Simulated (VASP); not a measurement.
A run of VASP 6.6.1 is set up as follows.

The input INCAR:

```
SYSTEM = BiClO
PREC = Accurate
ENCUT = 600
EDIFF = 1E-6
ISMEAR = -1
SIGMA = 0.05
LREAL = .FALSE.
LASPH = .TRUE.
NELM = 60
ALGO = Fast
ISIF = 3
LWAVE = .FALSE.
LCHARG = .FALSE.
GGA = MK
LUSE_VDW = .TRUE.
AGGAC = 0.0
PARAM1 = 0.1234
PARAM2 = 0.711357
ZAB_VDW = -1.8867
IBRION = 2
NSW = 60
EDIFFG = -0.01
```

The input KPOINTS:

```
Automatic mesh
0
G
  7 7 4
  0 0 0
```

The input POSCAR:

```
BiClO
1.0
    3.8855100000      0.0000000000      0.0000000000
    0.0000000000      3.8855100000      0.0000000000
    0.0000000000      0.0000000000      7.3489000000
Bi Cl O
2 2 2
Direct
    0.0000000000      0.5000000000      0.6709600000
    0.5000000000      0.0000000000      0.3290400000
    0.5000000000      0.0000000000      0.8528000000
    0.0000000000      0.5000000000      0.1472000000
    0.5000000000      0.5000000000      0.5000000000
    0.0000000000      0.0000000000      0.5000000000
```

Potentials or basis: VASP PAW PBE potentials, release 64 (Bi_d, Cl, O).

Command:

```console
$ cat potpaw_PBE.64/Bi_d/POTCAR potpaw_PBE.64/Cl/POTCAR potpaw_PBE.64/O/POTCAR > POTCAR
$ mpirun -np 1 vasp_std > vasp.out
```

Estimate the relaxed cell.

a = 3.911 Å, b = 3.911 Å, c = 7.383 Å, α = 90.00°, β = 90.00°, γ = 90.00°.

Predict the space group after relaxing (to 0.05 Å).

P4/nmm (No. 129).

What does it give for the relaxed volume?

18.82 Å³/atom.

Final structure:
```
CELL_PARAMETERS angstrom
3.91074 0.00000 0.00000
0.00000 3.91074 0.00000
0.00000 0.00000 7.38260
ATOMIC_POSITIONS crystal
Bi 0.00000 0.50000 0.67212
Bi 0.50000 0.00000 0.32788
Cl 0.50000 0.00000 0.85287
Cl 0.00000 0.50000 0.14713
O 0.50000 0.50000 0.50000
O 0.00000 0.00000 0.50000
```

Caveat: the PAW data sets were made with another functional, which shifts forces and pressure a little.

The cell as given is a measured one (18.49 Å³/atom); rev-vdW-DF2 puts the equilibrium volume +1.8 % from it, thermal expansion not counted.

The rev-vdW-DF2 cell relaxation behind this (6 atoms in its input) took 7.2 min (wall time) on one MPI rank of Intel Xeon Platinum 8559C (Emerald Rapids). The host was shared with other jobs.
